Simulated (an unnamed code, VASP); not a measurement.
## KMgH3: VASP beside the unnamed code

File INCAR:

```
ALGO     = Fast           # electronic algorithm
EDIFF    = 1E-6           # SCF threshold, eV
ENCUT    = 520            # plane-wave cutoff, eV
GGA      = CA             # functional
ISIF     = 2              # what is computed and relaxed
ISMEAR   = 0              # smearing method
LASPH    = True           # aspherical terms in the spheres
LCHARG   = False          # write CHGCAR
LREAL    = False          # projectors in reciprocal space
LWAVE    = False          # write WAVECAR
NBANDS   = 15             # bands
NELM     = 100            # most SCF steps
PREC     = Accurate       # precision mode
SIGMA    = 0.05           # smearing width, eV
```

File KPOINTS:

```
k-points
0
Gamma
  8 8 8
```

Contents of POSCAR:

```
KMgH3
1.0
    4.0250000000      0.0000000000      0.0000000000
    0.0000000000      4.0250000000      0.0000000000
    0.0000000000      0.0000000000      4.0250000000
K Mg H
1 1 3
Direct
    0.0000000000      0.0000000000      0.0000000000
    0.5000000000      0.4254658385      0.4627329193
    0.0000000000      0.5000000000      0.5000000000
    0.5000000000      0.0000000000      0.5000000000
    0.5000000000      0.5000000000      0.0000000000
```

Input for the unnamed code:

```yaml
crystal:
  lattice:
    - [4.025, 0.0, 0.0]
    - [0.0, 4.025, 0.0]
    - [0.0, 0.0, 4.025]
  atoms:
    - { symbol: K, position: [0.0, 0.0, 0.0] }
    - { symbol: Mg, position: [0.5, 0.4254658385, 0.4627329193] }
    - { symbol: H, position: [0.0, 0.5, 0.5] }
    - { symbol: H, position: [0.5, 0.0, 0.5] }
    - { symbol: H, position: [0.5, 0.5, 0.0] }
basis:
  ecutwfc: 420
kpoints:
  mp_grid: { grid: [8, 8, 8] }
hamiltonian:
  xc: lda
scf:
  occupations: { method: gaussian, width: 0.05 }
output:
  forces: true
  stress: true
  eigenvalues: true
```

Alike in both runs: task single point; functional LDA; k mesh 8 × 8 × 8; occupations gaussian, width 0.05 eV; no spin polarisation.

|  | VASP | unnamed code |
| --- | --- | --- |
| version | VASP 6.6.1 | unnamed code |
| potentials or method | VASP PAW LDA potentials, release 64 (K_sv, Mg, H) | scalar-relativistic, plane waves, PAW |
| plane-wave cutoff (eV) | 520 | 420 |
| valence electrons in the cell | 14 | 22 |

The unnamed code gave:

```
gap on the k mesh at the Fermi level (eV)       : 2.10
least direct gap on the mesh (eV)               : 4.24
pressure (GPa)                                  : -1.3
largest component of the traceless stress (GPa) : 2.28
rms of the force components (eV/Å)              : 0.535
```

Q: Which values does VASP return?

A: gap on the k mesh at the Fermi level (eV): 2.10; least direct gap on the mesh (eV): 4.25; pressure (GPa): -1.6; largest component of the traceless stress (GPa): 2.30; rms of the force components (eV/Å): 0.543.

Atom by atom the forces differ by 0.008 eV/Å (rms over components). The two sets of potentials don't hold the same shells in valence.

Caveats: forces of over 1 eV/Å show positions far from the minimum, so gaps and moduli don't describe the material at rest. A k mesh can miss the band edges.
